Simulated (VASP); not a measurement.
# Lattice of SnS, functional by functional, part 2 of 2

Aim: relax SnS at several levels of theory and compare the cells. The starting structure is a computed structure from the Materials Project. The first relaxation on each setting starts from this cell expanded by 3 % in volume.

VASP 6.6.1.

Results so far: PBEsol 23.05 Å³ an atom; LDA 22.39 Å³ an atom; PBE 25.13 Å³ an atom.

### Step 5. Relaxation with PBEsol + D3(BJ)

Level of this step: PBEsol with D3(BJ); plane waves and PAW (Sn_d, S) (VASP).

D3 with Becke-Johnson damping keeps a finite attraction at short range. This run starts from the cell of an earlier relaxation, which isn't shown; the restart sets up the plane waves anew.

The input, INCAR:

```
SYSTEM = SnS
PREC = Accurate
ENCUT = 450
EDIFF = 1E-06
NELM = 100
ISMEAR = 0
SIGMA = 0.03
LREAL = .FALSE.
ALGO = Normal
GGA = PS
IVDW = 12
NBANDS = 26
LORBIT = 11
LWAVE = .FALSE.
LCHARG = .FALSE.
KPAR = 4
IBRION = 2
NSW = 50
ISIF = 3
EDIFFG = -0.004
```

The input, POSCAR:

```
SnS
1.0
    1.9966366550     -5.5041655431      0.0000000000
    1.9966366550      5.5041655431      0.0000000000
    0.0000000000      0.0000000000      3.9878231226
Sn S
2 2
Direct
    0.1207461771      0.8792538229      0.7500000000
    0.8792538229      0.1207461771      0.2500000000
    0.3553369587      0.6446630413      0.7500000000
    0.6446630413      0.3553369587      0.2500000000
```

The input, KPOINTS:

```
Automatic mesh
0
Gamma
6 6 6
0 0 0
```

Potentials, in the order of the species: Sn_d and S (PBE family, release 64).

Command:

```
$ mpirun -np 4 vasp_std
```

Output:

```text
[banner, memory and clock lines left out]
running    4 mpi-ranks, on    1 nodes
[...]
[... a notice as in an earlier step ...]

 LDA part: xc-table for (Slater+PW92), standard interpolation
 POSCAR, INCAR and KPOINTS ok, starting setup
[...]
entering main loop
       N       E                     dE             d eps       ncg     rms          rms(c)
DAV:   1     0.345914584131E+03    0.34591E+03   -0.18575E+04  2750   0.195E+03
DAV:   2     0.269611987080E+02   -0.31895E+03   -0.31235E+03  2768   0.470E+02
DAV:   3    -0.175576401100E+02   -0.44519E+02   -0.43683E+02  3342   0.158E+02
DAV:   4    -0.195759461540E+02   -0.20183E+01   -0.20085E+01  3188   0.345E+01
[...]
DAV:  10    -0.191176051440E+02   -0.17105E-04   -0.37222E-04  2974   0.127E-01    0.514E-02
DAV:  11    -0.191176133306E+02   -0.81866E-05   -0.73952E-05  4124   0.639E-02    0.145E-02
DAV:  12    -0.191176133231E+02    0.74733E-08   -0.63848E-06  2734   0.163E-02
   1 F= -.20472480E+02 E0= -.20472478E+02  d E =-.204725E+02
[... from here on, the cycles between the ionic steps are left out ...]
   2 F= -.20472478E+02 E0= -.20472476E+02  d E =0.201989E-05
   3 F= -.20472480E+02 E0= -.20472479E+02  d E =-.852374E-06
   4 F= -.20472483E+02 E0= -.20472481E+02  d E =-.271955E-05
   5 F= -.20472487E+02 E0= -.20472485E+02  d E =-.655532E-05
[...]
reached required accuracy - stopping structural energy minimisation
```

Run time: 59 s. Hardware: 4 MPI ranks of AMD EPYC 7R43, shared host; peak memory 0.95 GiB.

Parts of OUTCAR (step 5):

```text
 Edisp (eV)   -1.35438

 Edisp (eV)   -1.35429

  Total      -0.01466    -0.00542    -0.00993     0.00000     0.00000     0.00000
  in kB      -0.26787    -0.09906    -0.18149     0.00000     0.00000     0.00000
  external pressure =       -0.18 kB  Pullay stress =        0.00 kB

 POSITION                                       TOTAL-FORCE (eV/Angst)
 -----------------------------------------------------------------------------------
      1.99650      4.17671      2.99135         0.000000     -0.001121      0.000000
      1.99650     -4.17671      0.99712         0.000000      0.001121     -0.000000
      1.99650      1.59392      2.99135         0.000000      0.002728     -0.000000
      1.99650     -1.59392      0.99712         0.000000     -0.002728      0.000000
 -----------------------------------------------------------------------------------
    total drift:                                0.000000      0.000000     -0.000000

  FREE ENERGIE OF THE ION-ELECTRON SYSTEM (eV)
  ---------------------------------------------------
  free  energy   TOTEN  =       -20.4724870245 eV

  energy  without entropy=      -20.4724831087  energy(sigma->0) =      -20.47248507

[... 2 parts as in an earlier step ...]

[... 2 further parts left out ...]
[key lines of the parts left out:]
E-fermi :   7.5309
```

With PBEsol + D3(BJ) the relaxed cell holds 21.922 Å³ an atom, -11.14 % against the starting cell, with a = 3.993 Å, b = 11.012 Å and c = 3.988 Å. That is -4.91 % from PBEsol.

### Step 6. Relaxation with optB86b-vdW

optB86b-vdW pairs nonlocal correlation with a less repulsive exchange of B86b form.

INCAR, as its differences from that of step 5:

```diff
@@ -9,4 +9,8 @@
 ALGO = Normal
-GGA = PS
-IVDW = 12
+GGA = MK
+AGGAC = 0
+LUSE_VDW = .TRUE.
+PARAM1 = 0.1234
+PARAM2 = 1
+LASPH = .TRUE.
 NBANDS = 26
```

The input, POSCAR:

```
SnS
1.0
    2.0654708773     -5.9565214846      0.0000000000
    2.0654708773      5.9565214846      0.0000000000
    0.0000000000      0.0000000000      4.1308241441
Sn S
2 2
Direct
    0.1282178400      0.8717821600      0.7500000000
    0.8717821600      0.1282178400      0.2500000000
    0.3461255000      0.6538745000      0.7500000000
    0.6538745000      0.3461255000      0.2500000000
```

KPOINTS is that of step 5.

Command:

```
$ mpirun -np 4 vasp_std
```

Output:

```text
[banner, memory and clock lines left out]
running    4 mpi-ranks, on    1 nodes
[...]
|                                                                             |
|               ----> ADVICE to this user running VASP <----                  |
|                                                                             |
|     You have switched on vdW-DFT.                                           |
|     This routine was written and supplied by Jiri Klimes. We recommend      |
|     that you carefully read and cite the following publications:            |
|       J. Klimes, D.R. Bowler, A. Michelides                                 |
|          J. Phys.: Cond Matt. 22 022201 (2010)                              |
|       J. Klimes, D.R. Bowler, A. Michelides                                 |
|          Phys. Rev. B. 83, 195131 (2011)                                    |
|     and references therein.                                                 |
|                                                                             |

[...]
DAV:  11    -0.868564883407E+01   -0.54317E-04   -0.13442E-04  3580   0.782E-02    0.215E-02
DAV:  12    -0.868564821826E+01    0.61581E-06   -0.20380E-05  3212   0.254E-02    0.650E-03
DAV:  13    -0.868564815479E+01    0.63465E-07   -0.47184E-06  2528   0.160E-02
   1 F= -.86856482E+01 E0= -.86856482E+01  d E =-.868565E+01
[... from here on, the cycles between the ionic steps are left out ...]
   2 F= -.87019411E+01 E0= -.87019411E+01  d E =-.162930E-01
   3 F= -.87025442E+01 E0= -.87025442E+01  d E =-.168960E-01
   4 F= -.87073407E+01 E0= -.87073407E+01  d E =-.479650E-02
   5 F= -.87093587E+01 E0= -.87093587E+01  d E =-.681450E-02
   6 F= -.87131235E+01 E0= -.87131235E+01  d E =-.376483E-02
   7 F= -.87192678E+01 E0= -.87192678E+01  d E =-.990905E-02
   8 F= -.87194461E+01 E0= -.87194461E+01  d E =-.100874E-01
   9 F= -.87194465E+01 E0= -.87194465E+01  d E =-.100878E-01
  10 F= -.87196430E+01 E0= -.87196430E+01  d E =-.196475E-03
  11 F= -.87197701E+01 E0= -.87197701E+01  d E =-.323620E-03
[...]
hard stop encountered!  aborting job ...
[...]
|     The electronic self-consistency was not achieved in the given           |
[...]
soft stop encountered!  aborting job ...
  12 F= -.87198826E+01 E0= -.87198826E+01  d E =-.957077E-14
 deleting file STOPCAR
```

Elapsed: 20 min, on 4 MPI ranks; peak memory 2.5 GiB.

The run was stopped at its time limit, after 12 ionic steps.

### Step 7. Relaxation with PBEsol + D4

D4 lets the coefficients depend on atomic charges too. This run starts from the cell of an earlier relaxation, which isn't shown; the restart sets up the plane waves anew.

INCAR, as its differences from that of step 6:

```diff
@@ -9,8 +9,4 @@
 ALGO = Normal
-GGA = MK
-AGGAC = 0
-LUSE_VDW = .TRUE.
-PARAM1 = 0.1234
-PARAM2 = 1
-LASPH = .TRUE.
+GGA = PS
+IVDW = 13
 NBANDS = 26
```

The input, POSCAR:

```
SnS
1.0
    2.0044598789     -5.5529722643      0.0000000000
    2.0044598789      5.5529722643      0.0000000000
    0.0000000000      0.0000000000      4.0057682783
Sn S
2 2
Direct
    0.1215359101      0.8784640899      0.7500000000
    0.8784640899      0.1215359101      0.2500000000
    0.3543128390      0.6456871610      0.7500000000
    0.6456871610      0.3543128390      0.2500000000
```

KPOINTS is that of step 6.

Command:

```
$ mpirun -np 4 vasp_std
```

Output:

```text
[... set-up lines as in an earlier step ...]
 entering main loop
       N       E                     dE             d eps       ncg     rms          rms(c)
DAV:   1     0.345336702245E+03    0.34534E+03   -0.18361E+04  2732   0.195E+03
DAV:   2     0.272556382483E+02   -0.31808E+03   -0.31161E+03  2776   0.467E+02
DAV:   3    -0.175971260598E+02   -0.44853E+02   -0.44017E+02  3356   0.158E+02
DAV:   4    -0.196109268172E+02   -0.20138E+01   -0.20064E+01  3188   0.348E+01
[...]
DAV:  10    -0.191377093129E+02   -0.22723E-04   -0.40406E-04  3066   0.131E-01    0.513E-02
DAV:  11    -0.191377183975E+02   -0.90846E-05   -0.73864E-05  4012   0.635E-02    0.149E-02
DAV:  12    -0.191377182101E+02    0.18743E-06   -0.70186E-06  2768   0.172E-02
   1 F= -.20055990E+02 E0= -.20055990E+02  d E =-.200560E+02
[...]
N       E                     dE             d eps       ncg     rms          rms(c)
DAV:   1    -0.191389908805E+02   -0.12725E-02   -0.86583E-03  3402   0.121E+00    0.115E-01
DAV:   2    -0.191386986815E+02    0.29220E-03   -0.62932E-04  3330   0.317E-01    0.486E-02
DAV:   3    -0.191386291000E+02    0.69582E-04   -0.22663E-04  3534   0.189E-01    0.118E-02
DAV:   4    -0.191386242536E+02    0.48464E-05   -0.14058E-05  3040   0.267E-02    0.487E-03
DAV:   5    -0.191386227228E+02    0.15307E-05   -0.68355E-07  1500   0.776E-03    0.200E-03
DAV:   6    -0.191386221658E+02    0.55708E-06   -0.36822E-07  1424   0.682E-03
   2 F= -.20055989E+02 E0= -.20055989E+02  d E =0.119081E-05
 trial-energy change:    0.000001  1 .order   -0.000008   -0.000034    0.000019
 step:   0.4033(harm=  0.6440)  dis= 0.00003  next Energy=   -20.055996 (dE=-0.623E-05)
[...]
N       E                     dE             d eps       ncg     rms          rms(c)
DAV:   1    -0.191382192345E+02    0.40349E-03   -0.31163E-03  3402   0.728E-01    0.690E-02
DAV:   2    -0.191381120051E+02    0.10723E-03   -0.22587E-04  3338   0.191E-01    0.292E-02
DAV:   3    -0.191380875589E+02    0.24446E-04   -0.80736E-05  3510   0.114E-01    0.699E-03
DAV:   4    -0.191380878350E+02   -0.27609E-06   -0.49286E-06  2734   0.160E-02
   3 F= -.20055995E+02 E0= -.20055994E+02  d E =-.446492E-05
[...]
reached required accuracy - stopping structural energy minimisation
```

Elapsed: 54 s, on 4 MPI ranks; peak memory 0.88 GiB.

OUTCAR, selected parts (step 7):

```text
  Edisp (eV):   -0.91791

  Total       0.00486     0.00820     0.01556     0.00000     0.00000     0.00000
  in kB       0.08731     0.14725     0.27938     0.00000     0.00000     0.00000
  external pressure =        0.17 kB  Pullay stress =        0.00 kB

 POSITION                                       TOTAL-FORCE (eV/Angst)
 -----------------------------------------------------------------------------------
      2.00474      4.20358      3.00492         0.000000     -0.000020      0.000000
      2.00474     -4.20358      1.00164         0.000000      0.000020     -0.000000
      2.00474      1.61811      3.00492         0.000000      0.000129     -0.000000
      2.00474     -1.61811      1.00164         0.000000     -0.000129      0.000000
 -----------------------------------------------------------------------------------
    total drift:                                0.000000      0.000000      0.000000

  FREE ENERGIE OF THE ION-ELECTRON SYSTEM (eV)
  ---------------------------------------------------
  free  energy   TOTEN  =       -20.0559946212 eV

  energy  without entropy=      -20.0559943682  energy(sigma->0) =      -20.05599449

[... 2 parts as in an earlier step ...]

[... 2 further parts left out ...]
[key lines of the parts left out:]
E-fermi :   7.2988
```

With PBEsol + D4 the relaxed cell holds 22.303 Å³ an atom, -9.60 % against the starting cell, with a = 4.009 Å, b = 11.107 Å and c = 4.007 Å. That is -3.26 % from PBEsol.

### Step 8. Comparison

```tsv
level	ended	volume (Å³/atom)	against the starting cell (%)	a (Å)	b (Å)	c (Å)	pressure left (GPa)	core minutes
PBEsol	converged	23.055	-6.55	4.0399	11.3032	4.039	0.01	32.1
LDA	converged	22.389	-9.25	4.0044	11.1682	4.0049	-0.02	36.9
PBE	converged	25.13	1.86	4.1162	11.8525	4.1207	-0.01	17.9
PBEsol + D3(BJ)	converged	21.922	-11.14	3.993	11.0118	3.9885	-0.02	31.7
optB86b-vdW	cut off by time	-	-	-	-	-	-	81.8
PBEsol + D4	converged	22.303	-9.6	4.0095	11.1069	4.0066	0.02	39.9
```

Core minutes are wall time times ranks, summed over the relaxations behind a row (those for a bulk modulus apart), on shared hosts.

### Step 9. What came out

| Quantity | Value |
| --- | --- |
| volume, PBEsol | 23.05 Å³/atom |
| volume, LDA | 22.39 Å³/atom |
| volume, PBE | 25.13 Å³/atom |
| volume, PBEsol + D3(BJ) | 21.92 Å³/atom |
| volume, PBEsol + D4 | 22.30 Å³/atom |

**Reading.** Across 5 levels the volume of SnS spans 14.6 %, from 21.92 Å³ an atom (PBEsol + D3(BJ)) to 25.13 Å³ (PBE). Adding D3(BJ) to PBEsol changes the volume by -4.9 %. Adding D4 to PBEsol changes the volume by -3.3 %. All runs keep the symmetry of the start, so they can't find a distortion of lower symmetry. No result to use came from optB86b-vdW. Further runs on this material are not shown.

[Lines on the potential files, build, host, timing and source positions are cut from VASP's logs without a mark.]

[Logs are printed without paths, hosts, clocks, repeated set-up lines and the standing remarks that a program may print on its own settings, such as how far it seeks lower states.]

[Hosts, paths, dates, database ids (printed as entryN), source tags and the programs' standing remarks are cut or masked in the printed files.]
